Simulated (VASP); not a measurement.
# LiPb (Pm-3m) in VASP: a series of runs, part 2 of 2

VASP 6.6.1. Earlier steps stand in the parts before.

### 4 Single point, LDA (equal xy, yz and zx shear strains of +1 %)

INCAR reads:

```
ALGO = Normal
EDIFF = 1E-6
ENCUT = 520
GGA = CA
ISIF = 2
ISMEAR = -1
LASPH = True
LCHARG = False
LREAL = False
LWAVE = False
NBANDS = 16
NELM = 60
PREC = Accurate
SIGMA = 0.03
```

KPOINTS reads:

```
k-points
0
Gamma
  10 10 10
```

POSCAR reads:

```
LiPb
1.0
    3.5220000000      0.0176100000      0.0176100000
    0.0176100000      3.5220000000      0.0176100000
    0.0176100000      0.0176100000      3.5220000000
Li Pb
1 1
Direct
    0.5000000000      0.5000000000      0.5000000000
    0.0000000000      0.0000000000      0.0000000000
```

Potentials or basis: VASP PAW LDA potentials, release 64 (Li_sv, Pb_d).

Started as:

```console
$ cat potpaw_LDA.64/Li_sv/POTCAR potpaw_LDA.64/Pb_d/POTCAR > POTCAR
$ mpirun -np 1 vasp_std > vasp.out
```

OUTCAR:

```text
EDIFF = 1E-6
   ENCUT = 520
   GGA = CA
   ISIF = 2
   ISMEAR = -1
   LASPH = True
   LREAL = False
   NELM = 60
   PREC = Accurate

 ion  position               nearest neighbor table
   1  0.500  0.500  0.500-   2 3.04   2 3.04   2 3.04   2 3.04   2 3.04   2 3.04   2 3.08   2 3.08

   2  0.000  0.000  0.000-   1 3.04   1 3.04   1 3.04   1 3.04   1 3.04   1 3.04   1 3.08   1 3.08

  LATTYP: Found a trigonal (rhomboedric) cell.
 ALAT       =     3.5220880489
 COS(alpha) =     0.0100244988

  Lattice vectors:

 A1 = (   3.5220000000,   0.0176100000,   0.0176100000)
 A2 = (   0.0176100000,   3.5220000000,   0.0176100000)
 A3 = (   0.0176100000,   0.0176100000,   3.5220000000)

Analysis of symmetry for initial positions (statically):
=====================================================================
 Subroutine PRICEL returns:
 Original cell was already a primitive cell.

 Routine SETGRP: Setting up the symmetry group for a
 trigonal (rhombohedral) supercell.

 Subroutine GETGRP returns: Found 12 space group operations
 (whereof 12 operations were pure point group operations)
 out of a pool of 12 trial point group operations.

The static configuration has the point symmetry D_3d.

Analysis of symmetry for dynamics (positions and initial velocities):
=====================================================================
 Subroutine PRICEL returns:
 Original cell was already a primitive cell.

 Routine SETGRP: Setting up the symmetry group for a
 trigonal (rhombohedral) supercell.

 Subroutine GETGRP returns: Found 12 space group operations
 (whereof 12 operations were pure point group operations)
 out of a pool of 12 trial point group operations.

The dynamic configuration has the point symmetry D_3d.

 Subroutine INISYM returns: Found 12 space group operations
[... 107 lines left out ...]
   PSTRESS=    0.0 pullay stress
   NELECT =      17.0000    total number of electrons
   NUPDOWN=      -1.0000    fix difference up-down
   EMIN   =  10.00;   EMAX   =-10.00  energy-range for DOS
   EFERMI =   0.00;   METHOD = LEGACY
   ISMEAR =    -1;   SIGMA  =   0.03  broadening in eV -4-tet -1-fermi 0-gaus
   EFERMI_NEDOS =   21; number of points for ismear=-14 and -15
   IALGO  =     38    algorithm
   IMIX   =      4    mixing-type and parameters
     AMIX     =   0.40;   BMIX     =  1.00
     AMIX_MAG =   1.60;   BMIX_MAG =  1.00
  volume/ion in A,a.u.               =      21.84       147.40
  Fermi-wavevector in a.u.,A,eV,Ry     =   1.195215  2.258628 19.436443  1.428538
  Thomas-Fermi vector in A             =   2.331186
   LORBIT       =      0    0 simple, 1 ext, 2 COOP (PROOUT), +10 PAW based schemes
   GGA     = CA    functional components
   LHFCALC =     F    Hartree Fock is set to
   AEXX    =    0.0000 exact exchange contribution
   IVDW    =     0    specifies the selected vdW correction
   LEPSILON=     F    determine dielectric tensor
   LRPA    =     F    only Hartree local field effects (RPA)
 non-spin polarized calculation
  energy-cutoff  :      520.00
  volume of cell :       43.69
 maximum number of plane-waves:      1196
 NGX is ok and might be reduce to    28
   NGX = 13   NGY = 13   NGZ = 13

 number of electron      17.0000015 magnetization

 Free energy of the ion-electron system (eV)
  ---------------------------------------------------
  ext. energy  EPLUGINS =         0.00000000
  ---------------------------------------------------
  free energy    TOTEN  =        -6.95730464 eV

  energy without entropy =       -6.95583789  energy(sigma->0) =       -6.95657126

 E-fermi :   5.4449     XC(G=0):  -9.7516

 val. band max:        5.4247075717   @ k =   0.5000   0.5000   0.4000
 cond. band min:       5.4883561624   @ k =  -0.2000   0.2000   0.1000
 fundamental gap:      0.0636485908
 Fermi energy:         5.4449311153

 k-point     1 :       0.0000    0.0000    0.0000
  band No.  band energies     occupation
      1     -40.2240      2.00000
      2     -11.3729      2.00000
      3     -11.3729      2.00000
      4     -11.1151      2.00000
      5     -11.1151      2.00000
      6     -11.1146      2.00000
[... 433 lines left out ...]
      3     -11.2565      2.00000
      4     -11.1813      2.00000
      5     -11.1592      2.00000
      6     -11.0760      2.00000
[... 8 lines left out ...]
     15      18.3177      0.00000
     16      18.3757      0.00000

 [... further k-points ...]
[... 5 lines left out ...]
  --------------------------------------------------------------------------------------
  -------------------------------------------------------------------------------------
  Total       -0.5426110     -0.5426110     -0.5426110     -0.0347054     -0.0347054     -0.0347054
  in kB      -19.9004811    -19.9004811    -19.9004811     -1.2728341     -1.2728341     -1.2728341
  external PRESSURE =     -19.9004811 kB  Pullay stress =       0.0000000 kB

 VOLUME and BASIS-vectors are now :
 -----------------------------------------------------------------------------
  energy-cutoff  :      520.00
  volume of cell :       43.69
      direct lattice vectors                 reciprocal lattice vectors
     3.522000000  0.017610000  0.017610000     0.283943712 -0.001412655 -0.001412655
     0.017610000  3.522000000  0.017610000    -0.001412655  0.283943712 -0.001412655
     0.017610000  0.017610000  3.522000000    -0.001412655 -0.001412655  0.283943712

 POSITION                                       TOTAL-FORCE (eV/Angst)
 -----------------------------------------------------------------------------------
      1.77861      1.77861      1.77861        -0.000000     -0.000000      0.000000
      0.00000      0.00000      0.00000         0.000000      0.000000      0.000000
 -----------------------------------------------------------------------------------
    total drift:                               -0.000000      0.000000      0.000000

  FREE ENERGIE OF THE ION-ELECTRON SYSTEM (eV)
  ---------------------------------------------------
  free  energy   TOTEN  =        -6.9573046384 eV

  energy  without entropy=       -6.9558378889  energy(sigma->0) =       -6.95657126
```

OSZICAR:

```text
N       E                     dE             d eps       ncg     rms          rms(c)
DAV:   1     0.133457154578E+03    0.13346E+03   -0.78221E+03  3712   0.114E+03
DAV:   2     0.224452749901E+01   -0.13121E+03   -0.12605E+03  4024   0.309E+02
DAV:   3    -0.682051201237E+01   -0.90650E+01   -0.89596E+01  7032   0.731E+01
DAV:   4    -0.701194370220E+01   -0.19143E+00   -0.19086E+00  4360   0.856E+00
DAV:   5    -0.701916319420E+01   -0.72195E-02   -0.72179E-02  6048   0.165E+00    0.121E+00
DAV:   6    -0.697000257688E+01    0.49161E-01   -0.60847E-02  4920   0.378E+00    0.567E-01
DAV:   7    -0.695841638992E+01    0.11586E-01   -0.21185E-02  5200   0.192E+00    0.158E-01
DAV:   8    -0.695729669777E+01    0.11197E-02   -0.15207E-03  5376   0.523E-01    0.152E-02
DAV:   9    -0.695730490049E+01   -0.82027E-05   -0.13633E-04  5264   0.107E-01    0.141E-02
DAV:  10    -0.695730463844E+01    0.26206E-06   -0.31862E-06  5016   0.183E-02
   1 F= -.69573046E+01 E0= -.69565713E+01  d E =-.146675E-02
```

stdout:

```text
POSCAR found type information on POSCAR LiPb
 POSCAR found :  2 types and       2 ions
 scaLAPACK will be used
 LDA part: xc-table for (Slater(with rela. corr.)+CA(PZ))
 , standard interpolation
 POSCAR, INCAR and KPOINTS ok, starting setup
 FFT: planning ... GRIDC
 FFT: planning ... GRID_SOFT
 FFT: planning ... GRID
 WAVECAR not read
 entering main loop
```

Wall time 49 s (1 thread of Intel Xeon Platinum 8375C at 2.90GHz (Ice Lake), shared host); peak memory 0.2 GiB.

What came out:

* Free energy: -6.9573 eV
* Band gap on the k mesh: none (metal or under the smearing width)

Caveat: the cutoff is under 1.25 times the usual one of these potentials, so pressure, stress and relaxed cells hold a basis-set (Pulay) error. Spin-orbit coupling is left out, which matters for the levels of Pb.

### 5 Single point, LDA (equal xy, yz and zx shear strains of +2 %)

INCAR reads:

```
SYSTEM = LiPb
ALGO = Normal
EDIFF = 1E-7
ENCUT = 520
GGA = CA
ISIF = 2
ISMEAR = -1
LASPH = .True.
LCHARG = .False.
LREAL = .False.
LWAVE = .False.
NBANDS = 16
NELM = 60
PREC = Accurate
SIGMA = 0.03
```

KPOINTS reads:

```
k-points
0
Gamma
  10 10 10
  0 0 0
```

POSCAR reads:

```
LiPb
1.0
    3.5220000000      0.0352200000      0.0352200000
    0.0352200000      3.5220000000      0.0352200000
    0.0352200000      0.0352200000      3.5220000000
Li Pb
1 1
Direct
    0.5000000000      0.5000000000      0.5000000000
    0.0000000000      0.0000000000      0.0000000000
```

Started as:

```console
$ cat potpaw_LDA.64/Li_sv/POTCAR potpaw_LDA.64/Pb_d/POTCAR > POTCAR
$ mpirun -np 1 vasp_std > vasp.out
```

Wall time 58 s (1 thread of Intel Xeon Platinum 8375C at 2.90GHz (Ice Lake), shared host); peak memory 0.19 GiB.

The run converged. Its results:

| Item | Value |
| --- | --- |
| Free energy | -6.9558 eV |
| Band gap on the k mesh | none (metal or under the smearing width) |

Levels at points of the mesh, in eV from the Fermi level:
```tsv
k point	band 6	band 7	band 8	band 9	band 10	band 11
(0.00, 0.00, 0.00)	-16.55	-10.53	2.23	2.23	2.44	5.68
(0.50, 0.00, 0.00)	-16.55	-9.00	-3.94	4.59	4.71	6.05
(0.50, 0.50, 0.00)	-16.43	-7.29	-2.83	-2.68	2.42	6.46
(0.50, 0.50, 0.50)	-16.42	-5.71	-0.73	-0.48	-0.48	2.44
```

Caveat: the cutoff is under 1.25 times the usual one of these potentials, so pressure, stress and relaxed cells hold a basis-set (Pulay) error.

### 6 The runs side by side

| cell | gap on the mesh (eV) |
| --- | --- |
| equal xy, yz and zx shear strains of -2 % | none |
| equal xy, yz and zx shear strains of -1 % | none |
| equal xy, yz and zx shear strains of +1 % | none |
| equal xy, yz and zx shear strains of +2 % | none |

Alike in all rows: task single point; level LDA; potentials or basis VASP PAW LDA potentials, release 64 (Li_sv, Pb_d); no spin polarisation; k mesh 10 × 10 × 10; cutoff (eV) 520; smearing fermi-dirac 0.03 eV.

Caveats: the cutoff is under 1.25 times the usual one of these potentials, so pressure, stress and relaxed cells hold a basis-set (Pulay) error.

Total energies depend on the potentials used, so only differences within one code and one set of settings carry meaning.
